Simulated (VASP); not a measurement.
# NaI (I4_1/amd) in VASP: single point with LDA

Aim: the single point of NaI with LDA.

All numbers are computed with VASP 6.6.1; they aren't measurements. Logs are shortened: lines on timing, memory, paths and dates and some standing lists are left out, and cuts for length are marked.

## (1) The cell of the first run

Symmetry: I4_1/amd, No. 141, tetragonal system. The conventional cell has a = 4.269 Å, b = 4.269 Å, c = 13.792 Å, α = 90.00°, β = 90.00°, γ = 90.00°. Na (site symmetry -4m2) has 8 I at 3.02 to 4.06 Å and 4 Na at 4.06 Å within 4.1 Å. I (site symmetry -4m2) has 8 Na at 3.02 to 4.06 Å and 4 I at 4.06 Å within 4.1 Å.

## (2) Single point, LDA

INCAR reads:

```
SYSTEM = NaI
  PREC = Accurate
  ENCUT = 520
  EDIFF = 1E-6
  ISMEAR = 0
  SIGMA = 0.01
  LREAL = .FALSE.
  LASPH = .TRUE.
  NELM = 100
  ALGO = Normal
  ISIF = 2
  LWAVE = .FALSE.
  LCHARG = .FALSE.
  GGA = CA
  NBANDS = 22
```

KPOINTS reads:

```
regular mesh
0
G
  10 10 10
  0 0 0
```

POSCAR reads:

```
NaI
1.0
   -2.1346230699      2.1346230699      6.8959071544
    2.1346230699     -2.1346230699      6.8959071544
    2.1346230699      2.1346230699     -6.8959071544
Na I
2 2
Direct
    0.2500000000      0.7500000000      0.5000000000
    0.5000000000      0.5000000000      0.0000000000
    0.7500000000      0.2500000000      0.5000000000
    0.0000000000      0.0000000000      0.0000000000
```

Potentials or basis: VASP PAW LDA potentials, release 64 (Na_pv, I).

Run with:

```
> cat potpaw_LDA.64/Na_pv/POTCAR potpaw_LDA.64/I/POTCAR > POTCAR
> mpirun -np 1 vasp_std > vasp.out
```

OUTCAR:

```text
SYSTEM = NaI
   PREC = Accurate
   ENCUT = 520
   EDIFF = 1E-6
   ISMEAR = 0
   LREAL = .FALSE.
   LASPH = .TRUE.
   NELM = 100
   ISIF = 2
   GGA = CA

 ion  position               nearest neighbor table
   1  0.250  0.750  0.500-   3 3.02   3 3.02   3 3.02   3 3.02
   2  0.500  0.500  0.000-   4 3.02   4 3.02   4 3.02   4 3.02
   3  0.750  0.250  0.500-   1 3.02   1 3.02   1 3.02   1 3.02
   4  0.000  0.000  0.000-   2 3.02   2 3.02   2 3.02   2 3.02

  LATTYP: Found a body centered tetragonal cell.
 ALAT       =     4.2692461398
 C/A-ratio  =     3.2305034325

  Lattice vectors:

 A1 = (  -2.1346230699,   2.1346230699,   6.8959071544)
 A2 = (   2.1346230699,  -2.1346230699,   6.8959071544)
 A3 = (   2.1346230699,   2.1346230699,  -6.8959071544)

Analysis of symmetry for initial positions (statically):
=====================================================================
 Subroutine PRICEL returns:
 Original cell was already a primitive cell.

 Routine SETGRP: Setting up the symmetry group for a
 body centered tetragonal supercell.

 Subroutine GETGRP returns: Found 16 space group operations
 (whereof  8 operations were pure point group operations)
 out of a pool of 16 trial point group operations.

The static configuration has the point symmetry D_2d.
 The point group associated with its full space group is D_4h.

Analysis of symmetry for dynamics (positions and initial velocities):
=====================================================================
 Subroutine PRICEL returns:
 Original cell was already a primitive cell.

 Routine SETGRP: Setting up the symmetry group for a
 body centered tetragonal supercell.

 Subroutine GETGRP returns: Found 16 space group operations
 (whereof  8 operations were pure point group operations)
 out of a pool of 16 trial point group operations.

The dynamic configuration has the point symmetry D_2d.
 The point group associated with its full space group is D_4h.

 Subroutine INISYM returns: Found 16 space group operations
 (whereof  8 operations are pure point group operations),
 and found     1 'primitive' translations

----------------------------------------------------------------------------------------

                                     Primitive cell

  volume of cell :     125.6880

  direct lattice vectors                    reciprocal lattice vectors
    -2.134623070  2.134623070  6.895907154     0.000000000  0.234233391  0.072506777
     2.134623070 -2.134623070  6.895907154     0.234233391  0.000000000  0.072506777
     2.134623070  2.134623070 -6.895907154     0.234233391  0.234233391  0.000000000

  length of vectors
     7.527733177  7.527733177  7.527733177     0.245198928  0.245198928  0.331256038

  position of ions in fractional coordinates (direct lattice)
     0.250000000  0.750000000  0.500000000
     0.500000000  0.500000000  0.000000000
     0.750000000  0.250000000  0.500000000
     0.000000000  0.000000000  0.000000000

  ion indices of the primitive-cell ions
   primitive index   ion index
                 1           1
                 2           2
                 3           3
                 4           4

----------------------------------------------------------------------------------------

 KPOINTS: regular mesh

Automatic generation of k-mesh.
 Grid dimensions read from file:
 generate k-points for:   10   10   10

 Generating k-lattice:

  Cartesian coordinates                     Fractional coordinates (reciprocal lattice)
     0.000000000  0.023423339  0.007250678     0.100000000 -0.000000000  0.000000000
     0.023423339  0.000000000  0.007250678    -0.000000000  0.100000000  0.000000000
     0.023423339  0.023423339  0.000000000     0.000000000  0.000000000  0.100000000

  Length of vectors
     0.024519893  0.024519893  0.033125604

  Shift w.r.t. Gamma in fractional coordinates (k-lattice)
     0.000000000  0.000000000  0.000000000

 Subroutine IBZKPT returns following result:
 ===========================================

 Found    102 irreducible k-points:

 Following reciprocal coordinates:
            Coordinates               Weight
  0.000000  0.000000  0.000000      1.000000
  0.100000  0.000000 -0.000000      8.000000
  0.200000  0.000000 -0.000000      8.000000
  0.300000  0.000000  0.000000      8.000000
  0.400000  0.000000 -0.000000      8.000000
  0.500000 -0.000000  0.000000      4.000000
[... 16 lines left out ...]
  0.300000  0.300000 -0.000000      8.000000
  0.400000  0.300000 -0.000000     16.000000
 [... further k-points ...]
   k-points           NKPTS =    102   k-points in BZ     NKDIM =    102   number of bands    NBANDS=     22
   number of dos      NEDOS =    301   number of ions     NIONS =      4
   total plane-waves  NPLWV = 175616
   dimension x,y,z NGX =    56 NGY =   56 NGZ =   56
   dimension x,y,z NGXF=   112 NGYF=  112 NGZF=  112
   ions per type =               2   2
   NGX,Y,Z   is equivalent  to a cutoff of  12.37, 12.37, 12.37 a.u.
   NGXF,Y,Z  is equivalent  to a cutoff of  24.73, 24.73, 24.73 a.u.
 SYSTEM =  NaI
   PREC   = accura    normal or accurate (medium, high low for compatibility)
   ISTART =      0    job   : 0-new  1-cont  2-samecut
   ICHARG =      2    charge: 1-file 2-atom 10-const
   ISPIN  =      1    spin polarized calculation?
   LNONCOLLINEAR =      F non collinear calculations
   LSORBIT =      F    spin-orbit coupling
   LASPH  =      T    aspherical Exc in radial PAW
   ENCUT  =  520.0 eV  38.22 Ry    6.18 a.u.  14.00 14.00 14.00*2*pi/ulx,y,z
   NELM   =    100;   NELMIN=  2; NELMDL= -5     # of ELM steps
   EDIFF  = 0.1E-05   stopping-criterion for ELM
   LREAL  =      F    real-space projection
   EDIFFG = 0.1E-04   stopping-criterion for IOM
   NSW    =      0    number of steps for IOM
   IBRION =     -1    ionic relax: 0-MD 1-quasi-New 2-CG
   NFREE  =      0    steps in history (QN), initial steepest desc. (CG)
   ISIF   =      2    stress and relaxation
   ISYM   =      2    0-nonsym 1-usesym 2-fastsym
   POTIM  = 0.5000    time-step for ionic-motion
   TEBEG  =    0.0;   TEEND  =   0.0 temperature during run
   PSTRESS=    0.0 pullay stress
   NELECT =      28.0000    total number of electrons
   NUPDOWN=      -1.0000    fix difference up-down
   EMIN   =  10.00;   EMAX   =-10.00  energy-range for DOS
   EFERMI =   0.00;   METHOD = LEGACY
   ISMEAR =     0;   SIGMA  =   0.01  broadening in eV -4-tet -1-fermi 0-gaus
   EFERMI_NEDOS =   21; number of points for ismear=-14 and -15
   IALGO  =     38    algorithm
   IMIX   =      4    mixing-type and parameters
     AMIX     =   0.40;   BMIX     =  1.00
     AMIX_MAG =   1.60;   BMIX_MAG =  1.00
  volume/ion in A,a.u.               =      31.42       212.05
  Fermi-wavevector in a.u.,A,eV,Ry     =   0.992422  1.875405 13.400389  0.984901
  Thomas-Fermi vector in A             =   2.124232
   LORBIT       =      0    0 simple, 1 ext, 2 COOP (PROOUT), +10 PAW based schemes
   GGA     = CA    functional components
   LHFCALC =     F    Hartree Fock is set to
   AEXX    =    0.0000 exact exchange contribution
   IVDW    =     0    specifies the selected vdW correction
   LEPSILON=     F    determine dielectric tensor
   LRPA    =     F    only Hartree local field effects (RPA)
 non-spin polarized calculation
 Gauss-broadening in eV      SIGMA  =   0.01
  energy-cutoff  :      520.00
  volume of cell :      125.69
 maximum number of plane-waves:      3422
   NGX = 27   NGY = 27   NGZ = 27

 number of electron      28.0000002 magnetization

 Free energy of the ion-electron system (eV)
  ---------------------------------------------------
  ext. energy  EPLUGINS =         0.00000000
  ---------------------------------------------------
  free energy    TOTEN  =       -11.43451400 eV

  energy without entropy =      -11.43451400  energy(sigma->0) =      -11.43451400

 E-fermi :   2.0867     XC(G=0):  -8.3652

 val. band max:        2.0159843770   @ k =  -0.1000   0.1000   0.0000
 cond. band min:       4.3968545228   @ k =   0.0000   0.0000   0.0000
 fundamental gap:      2.3808701458
 Fermi energy:         2.0867109911

 k-point     1 :       0.0000    0.0000    0.0000
  band No.  band energies     occupation
      1     -21.3178      2.00000
      2     -21.3069      2.00000
      3     -21.2803      2.00000
      4     -21.2803      2.00000
      5     -21.2794      2.00000
      6     -21.2794      2.00000
[... 14 lines left out ...]
     21      10.8150      0.00000
     22      10.8161      0.00000

 k-point     2 :       0.1000    0.0000   -0.0000
  band No.  band energies     occupation
      1     -21.3175      2.00000
      2     -21.3071      2.00000
      3     -21.2811      2.00000
      4     -21.2802      2.00000
      5     -21.2802      2.00000
      6     -21.2792      2.00000
[... 14 lines left out ...]
     21      10.3542      0.00000
     22      10.4727      0.00000

 k-point     3 :       0.2000    0.0000   -0.0000
  band No.  band energies     occupation
      1     -21.3169      2.00000
      2     -21.3076      2.00000
      3     -21.2830      2.00000
      4     -21.2822      2.00000
      5     -21.2799      2.00000
      6     -21.2787      2.00000
[... 14 lines left out ...]
     21       9.9338      0.00000
     22      10.4841      0.00000
[... 476 lines left out ...]
 k-point    23 :       0.3000    0.3000   -0.0000
  band No.  band energies     occupation
      1     -21.3138      2.00000
      2     -21.3101      2.00000
      3     -21.2844      2.00000
      4     -21.2842      2.00000
      5     -21.2831      2.00000
      6     -21.2828      2.00000
[... 14 lines left out ...]
     21       9.9684      0.00000
     22      10.7197      0.00000

 k-point    24 :       0.4000    0.3000   -0.0000
  band No.  band energies     occupation
      1     -21.3131      2.00000
      2     -21.3106      2.00000
      3     -21.2860      2.00000
      4     -21.2849      2.00000
      5     -21.2836      2.00000
      6     -21.2825      2.00000
[... 14 lines left out ...]
     21      10.5294      0.00000
     22      10.8060      0.00000

 [... further k-points ...]

------------------------ aborting loop because EDIFF is reached ----------------------------------------

  FORCE on cell =-STRESS in cart. coord.  units (eV):
  Direction    XX          YY          ZZ          XY          YZ          ZX
  --------------------------------------------------------------------------------------
  -------------------------------------------------------------------------------------
  Total        0.6691043      0.6691043      0.6194593      0.0000000      0.0000000      0.0000000
  in kB        8.5292460      8.5292460      7.8964081      0.0000000      0.0000000      0.0000000
  external PRESSURE =       8.3183000 kB  Pullay stress =       0.0000000 kB

 VOLUME and BASIS-vectors are now :
 -----------------------------------------------------------------------------
  energy-cutoff  :      520.00
  volume of cell :      125.69
      direct lattice vectors                 reciprocal lattice vectors
    -2.134623070  2.134623070  6.895907154     0.000000000  0.234233391  0.072506777
     2.134623070 -2.134623070  6.895907154     0.234233391  0.000000000  0.072506777
     2.134623070  2.134623070 -6.895907154     0.234233391  0.234233391  0.000000000

 POSITION                                       TOTAL-FORCE (eV/Angst)
 -----------------------------------------------------------------------------------
      2.13462      0.00000      3.44795        -0.000000      0.000000      0.000000
      0.00000      0.00000      6.89591         0.000000     -0.000000     -0.000000
      0.00000      2.13462      3.44795        -0.000000     -0.000000     -0.000000
      0.00000      0.00000      0.00000         0.000000      0.000000      0.000000
 -----------------------------------------------------------------------------------
    total drift:                                0.000000     -0.000000      0.000000

  FREE ENERGIE OF THE ION-ELECTRON SYSTEM (eV)
  ---------------------------------------------------
  free  energy   TOTEN  =       -11.4345139974 eV

  energy  without entropy=      -11.4345139974  energy(sigma->0) =      -11.43451400
```

Wall time 9.6 min (1 thread of Intel Xeon Platinum 8375C at 2.90GHz (Ice Lake), shared host); peak memory 0.46 GiB.

What came out:

```yaml
Free_energy: -11.4345 eV
Pressure: 0.8 GPa
Band_gap_on_the_k_mesh: 2.38 eV (least direct gap 2.41 eV)
```

Caveat: spin-orbit coupling is left out, which moves the levels of the heavy elements. A k mesh can miss the band edges.
